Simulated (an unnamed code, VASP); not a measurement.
# TiO2 (Rutile): VASP beside the unnamed code, part 2 of 3

Wanted: the spread between two codes on one cell, functional and k mesh. The cell is taken from a series of runs on this material, whose earlier steps may have relaxed, scaled, displaced or heated it; both programs get it as it stands.

VASP 6.6.1 and the unnamed code.

So far: The starting structure; VASP: zone-centre phonons, PBEsol.

## Step 2: VASP: zone-centre phonons, PBEsol (continued)

Level of this step: PBEsol, no spin polarisation; plane waves and PAW (Ti_sv, O) (VASP).

From OUTCAR (step 2):

```text
ion  position               nearest neighbor table
   1  0.000  0.000  0.000-   4 1.95   6 1.95   4 1.95   6 1.95   5 1.98   3 1.98
   2  0.500  0.500  0.500-   3 1.95   5 1.95   3 1.95   5 1.95   4 1.98   6 1.98
   3  0.305  0.305  0.000-   2 1.95   2 1.95   1 1.98
   4  0.195  0.805  0.500-   1 1.95   1 1.95   2 1.98
   5  0.695  0.695  0.000-   2 1.95   2 1.95   1 1.98
   6  0.805  0.195  0.500-   1 1.95   1 1.95   2 1.98

  LATTYP: Found a simple tetragonal cell.
 ALAT       =     4.5922000000
 C/A-ratio  =     0.6440050520

 Subroutine GETGRP returns: Found 16 space group operations
 (whereof  8 operations were pure point group operations)

The static configuration has the point symmetry D_2h.
 The point group associated with its full space group is D_4h.

 Found     60 irreducible k-points:

   k-points           NKPTS =     60   k-points in BZ     NKDIM =     60   number of bands    NBANDS=     30

   dimension x,y,z NGX =    40 NGY =   40 NGZ =   24
   dimension x,y,z NGXF=    80 NGYF=   80 NGZF=   48

   ENCUT  =  600.0 eV  44.10 Ry    6.64 a.u.   9.17  9.17  5.91*2*pi/ulx,y,z

   NELECT =      48.0000    total number of electrons

 k-points in reciprocal lattice and weights: Automatic mesh
   0.00000000  0.00000000  0.00000000       0.003
   0.16666667  0.00000000  0.00000000       0.011
   0.33333333  0.00000000  0.00000000       0.011
   0.50000000  0.00000000  0.00000000       0.006
   0.16666667  0.16666667  0.00000000       0.011
   0.33333333  0.16666667  0.00000000       0.022
   0.50000000  0.16666667  0.00000000       0.011
   0.33333333  0.33333333  0.00000000       0.011
   0.50000000  0.33333333  0.00000000       0.011
[...]
0.50000000  0.33333333  0.50000000       0.011
   0.50000000  0.50000000  0.50000000       0.003

 average (electrostatic) potential at core
       1 -76.0012       2 -76.0012       3 -69.2877       4 -69.2877       5 -69.2877
       6 -69.2877

 Eigenvectors and eigenvalues of the dynamical matrix
 ----------------------------------------------------

   1 f  =   23.672550 THz   148.739021 2PiTHz  789.631285 cm-1    97.901758 meV
             X         Y         Z           dx          dy          dz
      0.000000  0.000000  0.000000     0.000000   -0.000000    0.000000
      2.296100  2.296100  1.478700    -0.000000    0.000000    0.000000
      1.399326  1.399326  0.000000     0.353553    0.353553    0.000000
      0.896774  3.695426  1.478700     0.353553   -0.353553   -0.000000
      3.192874  3.192874  0.000000    -0.353553   -0.353553   -0.000000
      3.695426  0.896774  1.478700    -0.353553    0.353553   -0.000000

   2 f  =   17.598210 THz   110.572816 2PiTHz  587.013110 cm-1    72.780317 meV
             X         Y         Z           dx          dy          dz
      0.000000  0.000000  0.000000    -0.000000    0.000000    0.000000
      2.296100  2.296100  1.478700     0.000000   -0.000000    0.000000
      1.399326  1.399326  0.000000    -0.353553   -0.353553    0.000000
      0.896774  3.695426  1.478700     0.353553   -0.353553   -0.000000
      3.192874  3.192874  0.000000     0.353553    0.353553    0.000000
      3.695426  0.896774  1.478700    -0.353553    0.353553   -0.000000

   3 f  =   14.186213 THz    89.134604 2PiTHz  473.201124 cm-1    58.669436 meV
             X         Y         Z           dx          dy          dz
      0.000000  0.000000  0.000000    -0.506053    0.118566   -0.000000
      2.296100  2.296100  1.478700     0.494798    0.052854   -0.000000
      1.399326  1.399326  0.000000    -0.333606   -0.051813    0.000000
      0.896774  3.695426  1.478700     0.343328   -0.096258    0.000000
      3.192874  3.192874  0.000000    -0.333606   -0.051813   -0.000000
      3.695426  0.896774  1.478700     0.343328   -0.096258   -0.000000

   4 f  =   14.186213 THz    89.134604 2PiTHz  473.201124 cm-1    58.669436 meV
             X         Y         Z           dx          dy          dz
      0.000000  0.000000  0.000000     0.052854   -0.494798   -0.000000
      2.296100  2.296100  1.478700     0.118566    0.506053    0.000000
      1.399326  1.399326  0.000000    -0.096258   -0.343328   -0.000000
      0.896774  3.695426  1.478700    -0.051813    0.333606   -0.000000
      3.192874  3.192874  0.000000    -0.096258   -0.343328    0.000000
      3.695426  0.896774  1.478700    -0.051813    0.333606    0.000000

   5 f  =   13.283956 THz    83.465558 2PiTHz  443.105079 cm-1    54.938003 meV
             X         Y         Z           dx          dy          dz
      0.000000  0.000000  0.000000     0.000000   -0.000000    0.000000
      2.296100  2.296100  1.478700    -0.000000   -0.000000   -0.000000
      1.399326  1.399326  0.000000     0.000000   -0.000000    0.706269
      0.896774  3.695426  1.478700    -0.000000    0.000000   -0.034421
      3.192874  3.192874  0.000000     0.000000    0.000000   -0.706269
      3.695426  0.896774  1.478700    -0.000000    0.000000    0.034421

   6 f  =   13.283956 THz    83.465558 2PiTHz  443.105079 cm-1    54.938003 meV
             X         Y         Z           dx          dy          dz
      0.000000  0.000000  0.000000    -0.000000    0.000000    0.000000
      2.296100  2.296100  1.478700     0.000000    0.000000   -0.000000
      1.399326  1.399326  0.000000     0.000000   -0.000000   -0.034421
      0.896774  3.695426  1.478700     0.000000    0.000000   -0.706269
      3.192874  3.192874  0.000000    -0.000000    0.000000    0.034421
      3.695426  0.896774  1.478700    -0.000000   -0.000000    0.706269

   7 f  =   12.410792 THz    77.979308 2PiTHz  413.979473 cm-1    51.326890 meV
             X         Y         Z           dx          dy          dz
      0.000000  0.000000  0.000000     0.000000    0.000000    0.000000
      2.296100  2.296100  1.478700    -0.000000   -0.000000    0.000000
      1.399326  1.399326  0.000000     0.353553   -0.353553    0.000000
      0.896774  3.695426  1.478700     0.353553    0.353553    0.000000
      3.192874  3.192874  0.000000    -0.353553    0.353553    0.000000
      3.695426  0.896774  1.478700    -0.353553   -0.353553   -0.000000

   8 f  =   11.193909 THz    70.333406 2PiTHz  373.388620 cm-1    46.294268 meV
             X         Y         Z           dx          dy          dz
      0.000000  0.000000  0.000000    -0.000000   -0.000000    0.025375
      2.296100  2.296100  1.478700     0.000000    0.000000   -0.025375
      1.399326  1.399326  0.000000     0.000000    0.000000    0.499678
      0.896774  3.695426  1.478700    -0.000000   -0.000000   -0.499678
      3.192874  3.192874  0.000000     0.000000   -0.000000    0.499678
      3.695426  0.896774  1.478700    -0.000000   -0.000000   -0.499678

   9 f  =   10.970418 THz    68.929171 2PiTHz  365.933766 cm-1    45.369984 meV
             X         Y         Z           dx          dy          dz
      0.000000  0.000000  0.000000    -0.109560    0.470409   -0.000000
      2.296100  2.296100  1.478700    -0.034526   -0.458774    0.000000
      1.399326  1.399326  0.000000     0.091438   -0.371103    0.000000
      0.896774  3.695426  1.478700     0.032310    0.361110   -0.000000
      3.192874  3.192874  0.000000     0.091438   -0.371103    0.000000
      3.695426  0.896774  1.478700     0.032310    0.361110   -0.000000

  10 f  =   10.970418 THz    68.929171 2PiTHz  365.933766 cm-1    45.369984 meV
             X         Y         Z           dx          dy          dz
      0.000000  0.000000  0.000000    -0.458774    0.034526   -0.000000
      2.296100  2.296100  1.478700     0.470409    0.109560    0.000000
      1.399326  1.399326  0.000000     0.361110   -0.032310   -0.000000
      0.896774  3.695426  1.478700    -0.371103   -0.091438    0.000000
      3.192874  3.192874  0.000000     0.361110   -0.032310   -0.000000
      3.695426  0.896774  1.478700    -0.371103   -0.091438    0.000000

  11 f  =    4.263326 THz    26.787265 2PiTHz  142.209238 cm-1    17.631690 meV
             X         Y         Z           dx          dy          dz
      0.000000  0.000000  0.000000    -0.000000   -0.000000    0.000000
      2.296100  2.296100  1.478700     0.000000   -0.000000    0.000000
      1.399326  1.399326  0.000000    -0.353553    0.353553    0.000000
      0.896774  3.695426  1.478700     0.353553    0.353553    0.000000
      3.192874  3.192874  0.000000     0.353553   -0.353553    0.000000
      3.695426  0.896774  1.478700    -0.353553   -0.353553    0.000000

  12 f  =    2.548853 THz    16.014915 2PiTHz   85.020583 cm-1    10.541204 meV
             X         Y         Z           dx          dy          dz
      0.000000  0.000000  0.000000     0.372972    0.062693    0.000000
      2.296100  2.296100  1.478700     0.461820   -0.279463   -0.000000
      1.399326  1.399326  0.000000    -0.365460    0.100475    0.000000
      0.896774  3.695426  1.478700    -0.362355    0.088517    0.000000
      3.192874  3.192874  0.000000    -0.365460    0.100475    0.000000
      3.695426  0.896774  1.478700    -0.362355    0.088517    0.000000

  13 f  =    2.548853 THz    16.014915 2PiTHz   85.020583 cm-1    10.541204 meV
             X         Y         Z           dx          dy          dz
      0.000000  0.000000  0.000000    -0.279463   -0.461820    0.000000
      2.296100  2.296100  1.478700     0.062693   -0.372972   -0.000000
      1.399326  1.399326  0.000000     0.088517    0.362355   -0.000000
      0.896774  3.695426  1.478700     0.100475    0.365460   -0.000000
      3.192874  3.192874  0.000000     0.088517    0.362355   -0.000000
      3.695426  0.896774  1.478700     0.100475    0.365460   -0.000000
    [... 43 further lines ...]
      3.192874  3.192874  0.000000    -0.000000    0.000000    0.296122
      3.695426  0.896774  1.478700    -0.000000    0.000000    0.296122

 MACROSCOPIC STATIC DIELECTRIC TENSOR IONIC CONTRIBUTION
 ------------------------------------------------------
         447.634079    -0.000000     0.000000
          -0.000000   447.634079     0.000000
           0.000000     0.000000  4989.531302
 ------------------------------------------------------

 ELASTIC MODULI CONTR FROM IONIC RELAXATION (kBar)
 Direction    XX          YY          ZZ          XY          YZ          ZX
 --------------------------------------------------------------------------------
 XX        -333.0253    127.2550   -127.4176      0.0000     -0.0000     -0.0000
 YY         127.2550   -333.0253   -127.4176     -0.0000      0.0000      0.0000
 ZZ        -127.4176   -127.4176   -157.7996     -0.0000      0.0000     -0.0000
 XY           0.0000     -0.0000     -0.0000     -5.3312      0.0000      0.0000
 YZ          -0.0000      0.0000      0.0000      0.0000   -284.8851      0.0000
 ZX          -0.0000      0.0000     -0.0000      0.0000     -0.0000   -189.7515
 --------------------------------------------------------------------------------

 PIEZOELECTRIC TENSOR IONIC CONTR  for field in x, y, z        (C/m^2)
          XX          YY          ZZ          XY          YZ          ZX
  --------------------------------------------------------------------------------
  x     0.00000    -0.00000     0.00000     0.00000     0.00000     0.00000
  y     0.00000    -0.00000    -0.00000     0.00000     0.00000     0.00000
  z    -0.00000     0.00000    -0.00000    -0.00000    -0.00000     0.00000
```

This run has no spin polarisation, so a moment on Ti, if there is one, isn't seen. The PAW data sets were made with PBE, which is usual practice but a small mismatch for other functionals.

(Continued in part 3 of 3.)

[Lines on the potential files, build, host, timing and source positions are cut from VASP's logs without a mark.]

[Logs are printed without paths, hosts, clocks, repeated set-up lines and the standing remarks that a program may print on its own settings, such as how far it seeks lower states.]

[Hosts, paths, dates, database ids (printed as entryN), source tags and the programs' standing remarks are cut or masked in the printed files.]

[VASP runs that did not converge can be left out without a line of their own.]
